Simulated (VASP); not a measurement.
# ZnPt (P4/mmm) in VASP: notebook, part 2 of 2

VASP 6.6.1.

## 3. Single point, PBEsol (zz strain of +2 %)

Input file INCAR:

```
SYSTEM = ZnPt
PREC = Accurate ; ENCUT = 520
EDIFF = 1E-6 ; ISMEAR = -1
SIGMA = 0.05 ; LREAL = .False.
LASPH = .True. ; NELM = 80
ALGO = Normal ; ISIF = 2
LWAVE = .False. ; LCHARG = .False.
GGA = PS ; NBANDS = 18
```

Input file KPOINTS:

```
regular mesh
0
Gamma
  11 11 9
  0 0 0
```

Input file POSCAR:

```
ZnPt
1.0
    2.8640000000      0.0000000000      0.0000000000
    0.0000000000      2.8640000000      0.0000000000
    0.0000000000      0.0000000000      3.5802000000
Zn Pt
1 1
Direct
    0.5000000000      0.5000000000      0.5000000000
    0.0000000000      0.0000000000      0.0000000000
```

Potentials or basis: VASP PAW PBE potentials, release 64 (Zn, Pt).

Run with:

```console
cat potpaw_PBE.64/Zn/POTCAR potpaw_PBE.64/Pt/POTCAR > POTCAR
mpirun -np 1 vasp_std > vasp.out
```

OUTCAR:

```text
SYSTEM = ZnPt
   PREC = Accurate
   ENCUT = 520
   EDIFF = 1E-6
   ISMEAR = -1
   LREAL = .False.
   LASPH = .True.
   NELM = 80
   ISIF = 2
   GGA = PS

 ion  position               nearest neighbor table
   1  0.500  0.500  0.500-   2 2.70   2 2.70   2 2.70   2 2.70   2 2.70   2 2.70   2 2.70   2 2.70

   2  0.000  0.000  0.000-   1 2.70   1 2.70   1 2.70   1 2.70   1 2.70   1 2.70   1 2.70   1 2.70

  LATTYP: Found a simple tetragonal cell.
 ALAT       =     2.8640000000
 C/A-ratio  =     1.2500698324

  Lattice vectors:

 A1 = (   2.8640000000,   0.0000000000,   0.0000000000)
 A2 = (   0.0000000000,   2.8640000000,   0.0000000000)
 A3 = (   0.0000000000,   0.0000000000,   3.5802000000)

Analysis of symmetry for initial positions (statically):
=====================================================================
 Subroutine PRICEL returns:
 Original cell was already a primitive cell.

 Routine SETGRP: Setting up the symmetry group for a
 simple tetragonal supercell.

 Subroutine GETGRP returns: Found 16 space group operations
 (whereof 16 operations were pure point group operations)
[... 157 lines left out ...]
  ---------------------------------------------------
  ext. energy  EPLUGINS =         0.00000000
  ---------------------------------------------------
  free energy    TOTEN  =        -9.63705660 eV

  energy without entropy =       -9.63090249  energy(sigma->0) =       -9.63397954

 E-fermi :   6.8840     XC(G=0): -12.8571

 val. band max:        6.8488590712   @ k =   0.4545   0.4545   0.2222
 cond. band min:       6.9053714625   @ k =   0.2727   0.1818   0.4444
 fundamental gap:      0.0565123913
 Fermi energy:         6.8840472750

 k-point     1 :       0.0000    0.0000    0.0000
  band No.  band energies     occupation
      1      -3.2650      2.00000
      2      -0.6305      2.00000
      3      -0.5867      2.00000
      4       0.1357      2.00000
      5       0.1357      2.00000
      6       0.3595      2.00000
[... 481 lines left out ...]
      5       0.1777      2.00000
      6       0.3063      2.00000
[... 10 lines left out ...]
     17      23.6857      0.00000
     18      25.0133      0.00000

 [... further k-points ...]
[... 5 lines left out ...]
  --------------------------------------------------------------------------------------
  -------------------------------------------------------------------------------------
  Total       -1.5536883     -1.5536883     -1.6880536      0.0000000      0.0000000      0.0000000
  in kB      -84.7658976    -84.7658976    -92.0965801      0.0000000      0.0000000      0.0000000
  external PRESSURE =     -87.2094585 kB  Pullay stress =       0.0000000 kB

 VOLUME and BASIS-vectors are now :
 -----------------------------------------------------------------------------
  energy-cutoff  :      520.00
  volume of cell :       29.37
      direct lattice vectors                 reciprocal lattice vectors
     2.864000000  0.000000000  0.000000000     0.349162011  0.000000000  0.000000000
     0.000000000  2.864000000  0.000000000     0.000000000  0.349162011  0.000000000
     0.000000000  0.000000000  3.580200000     0.000000000  0.000000000  0.279314005

 POSITION                                       TOTAL-FORCE (eV/Angst)
 -----------------------------------------------------------------------------------
      1.43200      1.43200      1.79010         0.000000      0.000000      0.000000
      0.00000      0.00000      0.00000         0.000000      0.000000      0.000000
 -----------------------------------------------------------------------------------
    total drift:                                0.000000      0.000000     -0.000000

  FREE ENERGIE OF THE ION-ELECTRON SYSTEM (eV)
  ---------------------------------------------------
  free  energy   TOTEN  =        -9.6370565963 eV

  energy  without entropy=       -9.6309024926  energy(sigma->0) =       -9.63397954
```

OSZICAR:

```text
N       E                     dE             d eps       ncg     rms          rms(c)
DAV:   1     0.118363866667E+03    0.11836E+03   -0.11114E+04  3956   0.163E+03
DAV:   2    -0.458285544031E+01   -0.12295E+03   -0.11608E+03  3826   0.304E+02
DAV:   3    -0.100597419801E+02   -0.54769E+01   -0.54241E+01  4200   0.667E+01
DAV:   4    -0.101115445760E+02   -0.51803E-01   -0.51783E-01  4242   0.571E+00
DAV:   5    -0.101122108857E+02   -0.66631E-03   -0.66629E-03  4086   0.708E-01    0.962E+00
DAV:   6    -0.968574784158E+01    0.42646E+00   -0.11165E+00  4246   0.191E+01    0.500E+00
DAV:   7    -0.964739536441E+01    0.38352E-01   -0.47784E-02  5122   0.295E+00    0.232E+00
DAV:   8    -0.963727746615E+01    0.10118E-01   -0.13840E-02  4166   0.120E+00    0.221E-01
DAV:   9    -0.963708537349E+01    0.19209E-03   -0.62965E-04  4556   0.639E-01    0.931E-02
DAV:  10    -0.963705694803E+01    0.28425E-04   -0.15753E-04  4016   0.978E-02    0.228E-02
DAV:  11    -0.963705659630E+01    0.35173E-06   -0.95055E-06  4330   0.325E-02
   1 F= -.96370566E+01 E0= -.96339795E+01  d E =-.615410E-02
```

Run time: 15 s. Hardware: 1 thread of Intel Xeon Platinum 8559C (Emerald Rapids), shared host; peak memory 0.18 GiB.

Results:

```
Free energy            : -9.6371 eV
Pressure               : -8.7 GPa
Band gap on the k mesh : none (metal or under the smearing width)
```

Levels at points of the mesh, in eV from the Fermi level:
```
           k point  band 9  band 10  band 11  band 12  band 13  band 14
(0.00, 0.00, 0.00)   -1.40    -1.40    -0.79     2.21     8.38     8.59
```

Caveat: the PAW data sets were made with another functional, which shifts forces and pressure a little. Spin-orbit coupling is left out, which matters for the levels of Pt.

## 4. Single point, PBEsol (equal xx and yy strain of +1 %)

Input file INCAR:

```
SYSTEM = ZnPt
ALGO     = Normal         ! electronic algorithm
EDIFF    = 1E-7           ! SCF threshold, eV
ENCUT    = 520            ! plane-wave cutoff, eV
GGA      = PS             ! functional
ISIF     = 2              ! what is computed and relaxed
ISMEAR   = -1             ! smearing method
LASPH    = .True.         ! aspherical terms in the spheres
LCHARG   = .False.        ! write CHGCAR
LREAL    = .False.        ! projectors in reciprocal space
LWAVE    = .False.        ! write WAVECAR
NBANDS   = 18             ! bands
NELM     = 60             ! most SCF steps
PREC     = Accurate       ! precision mode
SIGMA    = 0.05           ! smearing width, eV
```

Input file KPOINTS:

```
k-points
0
Gamma
  11 11 9
  0 0 0
```

Input file POSCAR:

```
ZnPt
1.0
    2.8926400000      0.0000000000      0.0000000000
    0.0000000000      2.8926400000      0.0000000000
    0.0000000000      0.0000000000      3.5100000000
Zn Pt
1 1
Direct
    0.5000000000      0.5000000000      0.5000000000
    0.0000000000      0.0000000000      0.0000000000
```

Potentials or basis: VASP PAW PBE potentials, release 64 (Zn, Pt).

Run with:

```console
cat potpaw_PBE.64/Zn/POTCAR potpaw_PBE.64/Pt/POTCAR > POTCAR
mpirun -np 1 vasp_std > vasp.out
```

OUTCAR:

```text
SYSTEM = ZnPt
   EDIFF = 1E-7
   ENCUT = 520
   GGA = PS
   ISIF = 2
   ISMEAR = -1
   LASPH = .True.
   LREAL = .False.
   NELM = 60
   PREC = Accurate

 ion  position               nearest neighbor table
   1  0.500  0.500  0.500-   2 2.70   2 2.70   2 2.70   2 2.70   2 2.70   2 2.70   2 2.70   2 2.70

   2  0.000  0.000  0.000-   1 2.70   1 2.70   1 2.70   1 2.70   1 2.70   1 2.70   1 2.70   1 2.70

  LATTYP: Found a simple tetragonal cell.
 ALAT       =     2.8926400000
 C/A-ratio  =     1.2134244151

  Lattice vectors:

 A1 = (   2.8926400000,   0.0000000000,   0.0000000000)
 A2 = (   0.0000000000,   2.8926400000,   0.0000000000)
 A3 = (   0.0000000000,   0.0000000000,   3.5100000000)

Analysis of symmetry for initial positions (statically):
=====================================================================
 Subroutine PRICEL returns:
 Original cell was already a primitive cell.

 Routine SETGRP: Setting up the symmetry group for a
 simple tetragonal supercell.

 Subroutine GETGRP returns: Found 16 space group operations
 (whereof 16 operations were pure point group operations)
 out of a pool of 16 trial point group operations.

The static configuration has the point symmetry D_4h.

Analysis of symmetry for dynamics (positions and initial velocities):
=====================================================================
 Subroutine PRICEL returns:
 Original cell was already a primitive cell.

 Routine SETGRP: Setting up the symmetry group for a
 simple tetragonal supercell.

 Subroutine GETGRP returns: Found 16 space group operations
 (whereof 16 operations were pure point group operations)
 out of a pool of 16 trial point group operations.

The dynamic configuration has the point symmetry D_4h.

 Subroutine INISYM returns: Found 16 space group operations
 (whereof 16 operations are pure point group operations),
 and found     1 'primitive' translations
[... 105 lines left out ...]
   PSTRESS=    0.0 pullay stress
   NELECT =      22.0000    total number of electrons
   NUPDOWN=      -1.0000    fix difference up-down
   EMIN   =  10.00;   EMAX   =-10.00  energy-range for DOS
   EFERMI =   0.00;   METHOD = LEGACY
   ISMEAR =    -1;   SIGMA  =   0.05  broadening in eV -4-tet -1-fermi 0-gaus
   EFERMI_NEDOS =   21; number of points for ismear=-14 and -15
   IALGO  =     38    algorithm
   IMIX   =      4    mixing-type and parameters
     AMIX     =   0.40;   BMIX     =  1.00
     AMIX_MAG =   1.60;   BMIX_MAG =  1.00
  volume/ion in A,a.u.               =      14.68        99.10
  Fermi-wavevector in a.u.,A,eV,Ry     =   1.486793  2.809631 30.076394  2.210553
  Thomas-Fermi vector in A             =   2.600034
   LORBIT       =      0    0 simple, 1 ext, 2 COOP (PROOUT), +10 PAW based schemes
   GGA     = PS    functional components
   LHFCALC =     F    Hartree Fock is set to
   AEXX    =    0.0000 exact exchange contribution
   IVDW    =     0    specifies the selected vdW correction
   LEPSILON=     F    determine dielectric tensor
   LRPA    =     F    only Hartree local field effects (RPA)
 non-spin polarized calculation
  energy-cutoff  :      520.00
  volume of cell :       29.37
 maximum number of plane-waves:       807
 NGX is ok and might be reduce to    24
   NGX = 11   NGY = 11   NGZ = 13

 number of electron      21.9999997 magnetization

 Free energy of the ion-electron system (eV)
  ---------------------------------------------------
  ext. energy  EPLUGINS =         0.00000000
  ---------------------------------------------------
  free energy    TOTEN  =        -9.63678958 eV

  energy without entropy =       -9.63141400  energy(sigma->0) =       -9.63410179

 E-fermi :   6.8744     XC(G=0): -12.8572

 val. band max:        6.8464005036   @ k =   0.4545   0.4545   0.4444
 cond. band min:       6.8752696956   @ k =   0.4545   0.4545   0.1111
 fundamental gap:      0.0288691920
 Fermi energy:         6.8743942568

 k-point     1 :       0.0000    0.0000    0.0000
  band No.  band energies     occupation
      1      -3.2656      2.00000
      2      -0.6195      2.00000
      3      -0.5823      2.00000
      4       0.1286      2.00000
      5       0.1286      2.00000
      6       0.3376      2.00000
[... 481 lines left out ...]
      5       0.1665      2.00000
      6       0.2928      2.00000
[... 10 lines left out ...]
     17      23.7022      0.00000
     18      25.0431      0.00000

 [... further k-points ...]
[... 5 lines left out ...]
  --------------------------------------------------------------------------------------
  -------------------------------------------------------------------------------------
  Total       -1.6675200     -1.6675200     -1.5101162      0.0000000     -0.0000000      0.0000000
  in kB      -90.9673913    -90.9673913    -82.3806224      0.0000000     -0.0000000      0.0000000
  external PRESSURE =     -88.1051350 kB  Pullay stress =       0.0000000 kB

 VOLUME and BASIS-vectors are now :
 -----------------------------------------------------------------------------
  energy-cutoff  :      520.00
  volume of cell :       29.37
      direct lattice vectors                 reciprocal lattice vectors
     2.892640000  0.000000000  0.000000000     0.345704962  0.000000000  0.000000000
     0.000000000  2.892640000  0.000000000     0.000000000  0.345704962  0.000000000
     0.000000000  0.000000000  3.510000000     0.000000000  0.000000000  0.284900285

 POSITION                                       TOTAL-FORCE (eV/Angst)
 -----------------------------------------------------------------------------------
      1.44632      1.44632      1.75500         0.000000      0.000000      0.000000
      0.00000      0.00000      0.00000         0.000000      0.000000      0.000000
 -----------------------------------------------------------------------------------
    total drift:                                0.000000      0.000000     -0.000000

  FREE ENERGIE OF THE ION-ELECTRON SYSTEM (eV)
  ---------------------------------------------------
  free  energy   TOTEN  =        -9.6367895760 eV

  energy  without entropy=       -9.6314139962  energy(sigma->0) =       -9.63410179
```

stdout:

```text
POSCAR found type information on POSCAR ZnPt
 POSCAR found :  2 types and       2 ions
 scaLAPACK will be used
 -----------------------------------------------------------------------------
|                                                                             |
|                                                                             |
|     You enforced a specific xc type in the INCAR file but a different       |
|     I HOPE YOU KNOW WHAT YOU ARE DOING!                                     |
|                                                                             |
 -----------------------------------------------------------------------------

 LDA part: xc-table for (Slater+PW92), standard interpolation
 POSCAR, INCAR and KPOINTS ok, starting setup
 FFT: planning ... GRIDC
 FFT: planning ... GRID_SOFT
 FFT: planning ... GRID
 WAVECAR not read
 entering main loop
```

Wall time 18 s (1 thread of Intel Xeon Platinum 8559C (Emerald Rapids), shared host); peak memory 0.18 GiB.

Results:

* Free energy: -9.6368 eV
* Pressure: -8.8 GPa
* Band gap on the k mesh: none (metal or under the smearing width)

Caveat: the PAW data sets were made with another functional, which shifts forces and pressure a little. The run has no spin-orbit coupling, so splittings on Pt are missing.

## 5. Single point, PBEsol (equal xx and yy strain of +2 %)

Input file INCAR:

```
ALGO = Normal
EDIFF = 1E-6
ENCUT = 520
GGA = PS
ISIF = 2
ISMEAR = -1
LASPH = True
LCHARG = True
LELF = True
LREAL = False
LVHAR = True
LWAVE = False
NBANDS = 18
NELM = 100
PREC = Accurate
SIGMA = 0.05
```

Input file KPOINTS:

```
k-points
0
Gamma
  11 11 9
```

Input file POSCAR:

```
ZnPt
1.0
    2.9212800000      0.0000000000      0.0000000000
    0.0000000000      2.9212800000      0.0000000000
    0.0000000000      0.0000000000      3.5100000000
Zn Pt
1 1
Direct
    0.5000000000      0.5000000000      0.5000000000
    0.0000000000      0.0000000000      0.0000000000
```

Run with:

```console
cat potpaw_PBE.64/Zn/POTCAR potpaw_PBE.64/Pt/POTCAR > POTCAR
mpirun -np 1 vasp_std > vasp.out
```

Run time: 16 s. Hardware: 1 thread of Intel Xeon Platinum 8559C (Emerald Rapids), shared host; peak memory 0.18 GiB.

Results (log left out):

```yaml
Free_energy: -9.5979 eV
Pressure: -11.8 GPa
Band_gap_on_the_k_mesh: none (metal or under the smearing width)
```

Stress tensor (GPa, compression positive):
```
-12.32   0.00   0.00
  0.00 -12.32   0.00
  0.00   0.00 -10.74
```

Levels at points of the mesh, in eV from the Fermi level:
```csv
k point,band 9,band 10,band 11,band 12,band 13,band 14
"(0.00, 0.00, 0.00)",-1.40,-1.40,-0.90,2.82,8.06,8.06
```

Caveat: the PAW data sets were made with another functional, which shifts forces and pressure a little. Spin-orbit coupling is left out, which matters for the levels of Pt.

## 6. Overview

| cell | gap on the mesh (eV) | pressure (GPa) |
| --- | --- | --- |
| zz strain of +1 % | none | -7.2 |
| zz strain of +2 % | none | -8.7 |
| equal xx and yy strain of +1 % | none | -8.8 |
| equal xx and yy strain of +2 % | none | -11.8 |

Alike in all rows: task single point; level PBEsol; potentials or basis VASP PAW PBE potentials, release 64 (Zn, Pt); no spin polarisation; k mesh 11 × 11 × 9; cutoff (eV) 520; smearing fermi-dirac 0.05 eV.

Caveats: the PAW data sets were made with another functional, which shifts forces and pressure a little.

Absolute energies hang on the potentials; compare differences alone.
